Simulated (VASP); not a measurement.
# YbSi2 (P6/mmm) in VASP: a series of runs

YbSi2 is run at these levels: r2SCAN; tasks: single point.

Everything below comes from runs of VASP 6.6.1. Logs are shortened: lines on timing, memory, paths and dates and some standing lists are left out, and cuts for length are marked.

### 1 The cell of the first run

The structure is hexagonal, space group P6/mmm (No. 191). The conventional cell has a = 3.720 Å, b = 3.720 Å, c = 4.043 Å, α = 90.00°, β = 90.00°, γ = 120.00°. Yb (site symmetry 6/mmm) has 12 Si at 2.95 Å and 8 Yb at 3.72 to 4.04 Å within 4.1 Å. Within 2.8 Å of Si (site symmetry -6m2) lie 3 Si at 2.15 Å.

### 2 Single point, r2SCAN, collinear spin, ferromagnetic start (16.15 Å³/atom)

File POSCAR:

```
YbSi2
1.0
    3.7200342929      0.0000000000      0.0000000000
   -1.8600171465      3.2216442006      0.0000000000
    0.0000000000      0.0000000000      4.0426148322
Yb Si
1 2
Direct
    0.0000000000      0.0000000000      0.0000000000
    0.6666666667      0.3333333333      0.5000000000
    0.3333333333      0.6666666667      0.5000000000
```

File INCAR.step1:

```
SYSTEM = YbSi2
  PREC = Accurate
  ENCUT = 800
  ISMEAR = -1
  SIGMA = 0.05
  LREAL = .FALSE.
  LASPH = .TRUE.
  NELM = 200
  ISPIN = 2
  MAGMOM = 1 0 0
  LMAXMIX = 6
  NBANDS = 27
  GGA = PE
  ALGO = Normal
  EDIFF = 1E-5
  LWAVE = .TRUE.
  LCHARG = .FALSE.
  GGA_COMPAT = .FALSE.
```

File INCAR.step2:

```
SYSTEM = YbSi2
  PREC = Accurate
  ENCUT = 800
  EDIFF = 1E-6
  ISMEAR = -1
  SIGMA = 0.05
  LREAL = .FALSE.
  LASPH = .TRUE.
  NELM = 200
  ALGO = Normal
  ISIF = 2
  LWAVE = .FALSE.
  LCHARG = .FALSE.
  ISPIN = 2
  MAGMOM = 1 0 0
  LORBIT = 11
  LMAXMIX = 6
  METAGGA = R2SCAN
  LMIXTAU = .TRUE.
  NBANDS = 27
  ISTART = 1
  GGA_COMPAT = .FALSE.
```

File KPOINTS:

```
Automatic mesh
0
G
  8 8 7
  0 0 0
```

Potentials or basis: VASP PAW PBE potentials, release 64 (Yb, Si).

Command:

```sh
> cat potpaw_PBE.64/Yb/POTCAR potpaw_PBE.64/Si/POTCAR > POTCAR
> cp INCAR.step1 INCAR
> mpirun -np 1 vasp_std > vasp.out
> cp INCAR.step2 INCAR
> mpirun -np 1 vasp_std > vasp.out
```

OUTCAR:

```text
SYSTEM = YbSi2
   PREC = Accurate
   ENCUT = 800
   EDIFF = 1E-6
   ISMEAR = -1
   LREAL = .FALSE.
   LASPH = .TRUE.
   NELM = 200
   ISIF = 2
   ISPIN = 2
   LORBIT = 11
   METAGGA = R2SCAN
   ISTART = 1

 ion  position               nearest neighbor table
   1  0.000  0.000  0.000-   2 2.95   3 2.95   2 2.95   3 2.95   2 2.95   2 2.95   3 2.95   3 2.95
                             2 2.95   2 2.95   3 2.95   3 2.95
   2  0.667  0.333  0.500-   3 2.15   3 2.15   3 2.15   1 2.95   1 2.95   1 2.95   1 2.95   1 2.95
                             1 2.95
   3  0.333  0.667  0.500-   2 2.15   2 2.15   2 2.15   1 2.95   1 2.95   1 2.95   1 2.95   1 2.95
                             1 2.95

  LATTYP: Found a hexagonal cell.
 ALAT       =     3.7200342929
 C/A-ratio  =     1.0867143994

  Lattice vectors:

 A1 = (   3.7200342929,   0.0000000000,   0.0000000000)
 A2 = (  -1.8600171465,   3.2216442006,   0.0000000000)
 A3 = (   0.0000000000,   0.0000000000,   4.0426148322)

Analysis of symmetry for initial positions (statically):
=====================================================================
 Subroutine PRICEL returns:
 Original cell was already a primitive cell.

 Routine SETGRP: Setting up the symmetry group for a
 hexagonal supercell.

 Subroutine GETGRP returns: Found 24 space group operations
 (whereof 24 operations were pure point group operations)
 out of a pool of 24 trial point group operations.

The static configuration has the point symmetry D_6h.

Analysis of symmetry for dynamics (positions and initial velocities):
=====================================================================
 Subroutine PRICEL returns:
 Original cell was already a primitive cell.

 Routine SETGRP: Setting up the symmetry group for a
 hexagonal supercell.

 Subroutine GETGRP returns: Found 24 space group operations
 (whereof 24 operations were pure point group operations)
 out of a pool of 24 trial point group operations.

The dynamic configuration has the point symmetry D_6h.

Analysis of structural, dynamic, and magnetic symmetry:
=====================================================================
 Subroutine PRICEL returns:
 Original cell was already a primitive cell.

 Routine SETGRP: Setting up the symmetry group for a
 hexagonal supercell.

 Subroutine GETGRP returns: Found 24 space group operations
 (whereof 24 operations were pure point group operations)
 out of a pool of 24 trial point group operations.

The overall configuration has the point symmetry D_6h.

 Subroutine INISYM returns: Found 24 space group operations
 (whereof 24 operations are pure point group operations),
 and found     1 'primitive' translations

----------------------------------------------------------------------------------------

                                     Primitive cell

  volume of cell :      48.4492

  direct lattice vectors                    reciprocal lattice vectors
     3.720034293  0.000000000  0.000000000     0.268814726  0.155200255  0.000000000
    -1.860017146  3.221644201  0.000000000     0.000000000  0.310400509  0.000000000
     0.000000000  0.000000000  4.042614832     0.000000000  0.000000000  0.247364649

  length of vectors
     3.720034293  3.720034293  4.042614832     0.310400509  0.310400509  0.247364649

  position of ions in fractional coordinates (direct lattice)
     0.000000000  0.000000000  0.000000000
     0.666666667  0.333333333  0.500000000
     0.333333333  0.666666667  0.500000000

  ion indices of the primitive-cell ions
   primitive index   ion index
                 1           1
                 2           2
                 3           3

----------------------------------------------------------------------------------------

 KPOINTS: Automatic mesh

Automatic generation of k-mesh.
 Grid dimensions read from file:
 generate k-points for:    8    8    7

 Generating k-lattice:

  Cartesian coordinates                     Fractional coordinates (reciprocal lattice)
     0.033601841  0.019400032  0.000000000     0.125000000  0.000000000  0.000000000
     0.000000000  0.038800064  0.000000000     0.000000000  0.125000000  0.000000000
     0.000000000  0.000000000  0.035337807     0.000000000  0.000000000  0.142857143

  Length of vectors
     0.038800064  0.038800064  0.035337807

  Shift w.r.t. Gamma in fractional coordinates (k-lattice)
     0.000000000  0.000000000  0.000000000

 Subroutine IBZKPT returns following result:
 ===========================================

 Found     40 irreducible k-points:

 Following reciprocal coordinates:
            Coordinates               Weight
  0.000000  0.000000  0.000000      1.000000
  0.125000  0.000000  0.000000      6.000000
  0.250000  0.000000  0.000000      6.000000
  0.375000  0.000000  0.000000      6.000000
  0.500000  0.000000  0.000000      3.000000
  0.125000  0.125000  0.000000      6.000000
[... 16 lines left out ...]
  0.250000  0.000000  0.285714     12.000000
  0.375000  0.000000  0.285714     12.000000
 [... further k-points ...]
   k-points           NKPTS =     40   k-points in BZ     NKDIM =     40   number of bands    NBANDS=     27
   number of dos      NEDOS =    301   number of ions     NIONS =      3
   total plane-waves  NPLWV =  51840
   dimension x,y,z NGX =    36 NGY =   36 NGZ =   40
   dimension x,y,z NGXF=    72 NGYF=   72 NGZF=   80
   ions per type =               1   2
   NGX,Y,Z   is equivalent  to a cutoff of  16.09, 16.09, 16.45 a.u.
   NGXF,Y,Z  is equivalent  to a cutoff of  32.18, 32.18, 32.90 a.u.
 SYSTEM =  YbSi2
   PREC   = accura    normal or accurate (medium, high low for compatibility)
   ISTART =      1    job   : 0-new  1-cont  2-samecut
   ICHARG =      0    charge: 1-file 2-atom 10-const
   ISPIN  =      2    spin polarized calculation?
   LNONCOLLINEAR =      F non collinear calculations
   LSORBIT =      F    spin-orbit coupling
   LASPH  =      T    aspherical Exc in radial PAW
   ENCUT  =  800.0 eV  58.80 Ry    7.67 a.u.   8.58  8.58  9.32*2*pi/ulx,y,z
   NELM   =    200;   NELMIN=  2; NELMDL=  0     # of ELM steps
   EDIFF  = 0.1E-05   stopping-criterion for ELM
   LREAL  =      F    real-space projection
[... 7 lines left out ...]
   TEBEG  =    0.0;   TEEND  =   0.0 temperature during run
   PSTRESS=    0.0 pullay stress
   NELECT =      32.0000    total number of electrons
   NUPDOWN=      -1.0000    fix difference up-down
   EMIN   =  10.00;   EMAX   =-10.00  energy-range for DOS
   EFERMI =   0.00;   METHOD = LEGACY
   ISMEAR =    -1;   SIGMA  =   0.05  broadening in eV -4-tet -1-fermi 0-gaus
   EFERMI_NEDOS =   21; number of points for ismear=-14 and -15
   IALGO  =     38    algorithm
   IMIX   =      4    mixing-type and parameters
     AMIX     =   0.40;   BMIX     =  1.00
     AMIX_MAG =   1.60;   BMIX_MAG =  1.00
  volume/ion in A,a.u.               =      16.15       108.98
  Fermi-wavevector in a.u.,A,eV,Ry     =   1.425703  2.694189 27.655614  2.032630
  Thomas-Fermi vector in A             =   2.546059
   LORBIT       =     11    0 simple, 1 ext, 2 COOP (PROOUT), +10 PAW based schemes
   METAGGA = R2SCAN    functional components
   LHFCALC =     F    Hartree Fock is set to
   AEXX    =    0.0000 exact exchange contribution
   IVDW    =     0    specifies the selected vdW correction
   LEPSILON=     F    determine dielectric tensor
   LRPA    =     F    only Hartree local field effects (RPA)
 spin polarized calculation
  energy-cutoff  :      800.00
  volume of cell :       48.45
 maximum number of plane-waves:      2545
 NGX is ok and might be reduce to    36
   NGX = 17   NGY = 17   NGZ = 19

 number of electron      32.0000005 magnetization      -0.0000331

 number of electron      32.0000005 magnetization       0.0000055

 Free energy of the ion-electron system (eV)
  ---------------------------------------------------
  ext. energy  EPLUGINS =         0.00000000
  ---------------------------------------------------
  free energy    TOTEN  =       -54.11505332 eV

  energy without entropy =      -54.10711676  energy(sigma->0) =      -54.11108504

 E-fermi :   7.7042     XC(G=0): -12.3157

 val. band max:        7.7025778753   @ k =   0.1250   0.1250   0.2857
 cond. band min:       7.7409968910   @ k =   0.3750   0.0000   0.2857
 fundamental gap:      0.0384190157
 Fermi energy:         7.7041585297

 spin component 1

 k-point     1 :       0.0000    0.0000    0.0000
  band No.  band energies     occupation
      1     -45.4547      1.00000
      2     -17.2974      1.00000
      3     -16.9943      1.00000
      4     -16.9943      1.00000
      5      -6.5676      1.00000
      6       4.0722      1.00000
[... 19 lines left out ...]
     26      15.8852      0.00000
     27      15.8852      0.00000

 k-point     2 :       0.1250    0.0000    0.0000
  band No.  band energies     occupation
      1     -45.4529      1.00000
      2     -17.2889      1.00000
      3     -17.0438      1.00000
      4     -17.0048      1.00000
      5      -6.3143      1.00000
      6       3.0021      1.00000
[... 19 lines left out ...]
     26      16.6842      0.00000
     27      18.2318      0.00000

 k-point     3 :       0.2500    0.0000    0.0000
  band No.  band energies     occupation
      1     -45.4487      1.00000
      2     -17.2681      1.00000
      3     -17.1602      1.00000
      4     -17.0299      1.00000
      5      -5.5832      1.00000
      6       0.9847      1.00000
[... 594 lines left out ...]
      1     -45.4473      1.00000
      2     -17.3631      1.00000
      3     -17.1430      1.00000
      4     -17.0215      1.00000
      5      -5.1471      1.00000
      6       1.0936      1.00000
[... 19 lines left out ...]
     26      18.4246      0.00000
     27      19.8991      0.00000

 k-point    24 :       0.3750    0.0000    0.2857
  band No.  band energies     occupation
      1     -45.4431      1.00000
      2     -17.3308      1.00000
      3     -17.2496      1.00000
      4     -17.0457      1.00000
      5      -4.2657      1.00000
      6      -0.7527      1.00000
[... 19 lines left out ...]
     26      18.2627      0.00000
     27      19.1485      0.00000

 [... further k-points ...]

 spin component 2

 k-point     1 :       0.0000    0.0000    0.0000
  band No.  band energies     occupation
      1     -45.4547      1.00000
      2     -17.2974      1.00000
      3     -16.9943      1.00000
      4     -16.9943      1.00000
      5      -6.5676      1.00000
      6       4.0722      1.00000
[... 19 lines left out ...]
     26      15.8852      0.00000
     27      15.8852      0.00000

 k-point     2 :       0.1250    0.0000    0.0000
  band No.  band energies     occupation
      1     -45.4529      1.00000
      2     -17.2889      1.00000
      3     -17.0438      1.00000
      4     -17.0048      1.00000
      5      -6.3143      1.00000
      6       3.0021      1.00000
[... 19 lines left out ...]
     26      16.6842      0.00000
     27      18.2318      0.00000

 k-point     3 :       0.2500    0.0000    0.0000
  band No.  band energies     occupation
      1     -45.4487      1.00000
      2     -17.2681      1.00000
      3     -17.1602      1.00000
      4     -17.0299      1.00000
      5      -5.5832      1.00000
      6       0.9847      1.00000
[... 594 lines left out ...]
      1     -45.4473      1.00000
      2     -17.3631      1.00000
      3     -17.1431      1.00000
      4     -17.0215      1.00000
      5      -5.1471      1.00000
      6       1.0936      1.00000
[... 19 lines left out ...]
     26      18.4246      0.00000
     27      19.8989      0.00000

 k-point    24 :       0.3750    0.0000    0.2857
  band No.  band energies     occupation
      1     -45.4431      1.00000
      2     -17.3308      1.00000
      3     -17.2496      1.00000
      4     -17.0457      1.00000
      5      -4.2657      1.00000
      6      -0.7527      1.00000
[... 19 lines left out ...]
     26      18.2627      0.00000
     27      19.1485      0.00000

 [... further k-points ...]

------------------------ aborting loop because EDIFF is reached ----------------------------------------

  FORCE on cell =-STRESS in cart. coord.  units (eV):
  Direction    XX          YY          ZZ          XY          YZ          ZX
  --------------------------------------------------------------------------------------
  -------------------------------------------------------------------------------------
  Total        8.7594485      8.7594485      0.7223069     -0.0000000      0.0000000     -0.0000000
  in kB      289.6679598    289.6679598     23.8861123     -0.0000000      0.0000000     -0.0000000
  external PRESSURE =     201.0740106 kB  Pullay stress =       0.0000000 kB

 VOLUME and BASIS-vectors are now :
 -----------------------------------------------------------------------------
  energy-cutoff  :      800.00
  volume of cell :       48.45
      direct lattice vectors                 reciprocal lattice vectors
     3.720034293  0.000000000  0.000000000     0.268814726  0.155200255  0.000000000
    -1.860017146  3.221644201  0.000000000     0.000000000  0.310400509  0.000000000
     0.000000000  0.000000000  4.042614832     0.000000000  0.000000000  0.247364649

 POSITION                                       TOTAL-FORCE (eV/Angst)
 -----------------------------------------------------------------------------------
      0.00000      0.00000      0.00000        -0.000000      0.000000     -0.000000
      1.86002      1.07388      2.02131        -0.000000     -0.000000     -0.000000
     -0.00000      2.14776      2.02131         0.000000      0.000000      0.000000
 -----------------------------------------------------------------------------------
    total drift:                               -0.000000     -0.000000      0.000000

  FREE ENERGIE OF THE ION-ELECTRON SYSTEM (eV)
  ---------------------------------------------------
  free  energy   TOTEN  =       -54.1150533248 eV

  energy  without entropy=      -54.1071167576  energy(sigma->0) =      -54.11108504

 total charge

# of ion       s       p       d       f       tot
--------------------------------------------------
    1        2.114   6.015   0.556  13.493  22.177
    2        0.743   1.109   0.000   0.000   1.852
    3        0.743   1.109   0.000   0.000   1.852
--------------------------------------------------
tot          3.599   8.232   0.556  13.493  25.880

 magnetization (x)

# of ion       s       p       d       f       tot
--------------------------------------------------
    1       -0.000  -0.000  -0.000  -0.000  -0.000
    2       -0.000  -0.000   0.000   0.000  -0.000
    3       -0.000  -0.000   0.000   0.000  -0.000
--------------------------------------------------
tot         -0.000  -0.000  -0.000  -0.000  -0.000
```

Run time: 27 min. Hardware: 1 thread of Oxide Virtual Turin-like, shared host; peak memory 0.37 GiB.

What came out:

- Free energy: -54.1151 eV
- Pressure: 20.1 GPa
- Band gap on the k mesh: zero (filled and empty bands overlap)
- Net moment: 0.00 μB per cell
- Valence electrons inside the program's atomic spheres: Yb 22.18; Si 1.85

Stress tensor (GPa, compression positive):
```
28.97  0.00  0.00
 0.00 28.97  0.00
 0.00  0.00  2.39
```

Caveat: the stress differs along the axes, from 2 to 29 GPa; the PAW data sets were made with another functional, which shifts forces and pressure a little; spin-orbit coupling is left out, which moves the levels of the heavy elements. The state reached can hang on the start; a lower one may exist.

[end of part 1 of 2]

The gap in the log of VASP goes by the Fermi energy; the results here count the filled bands.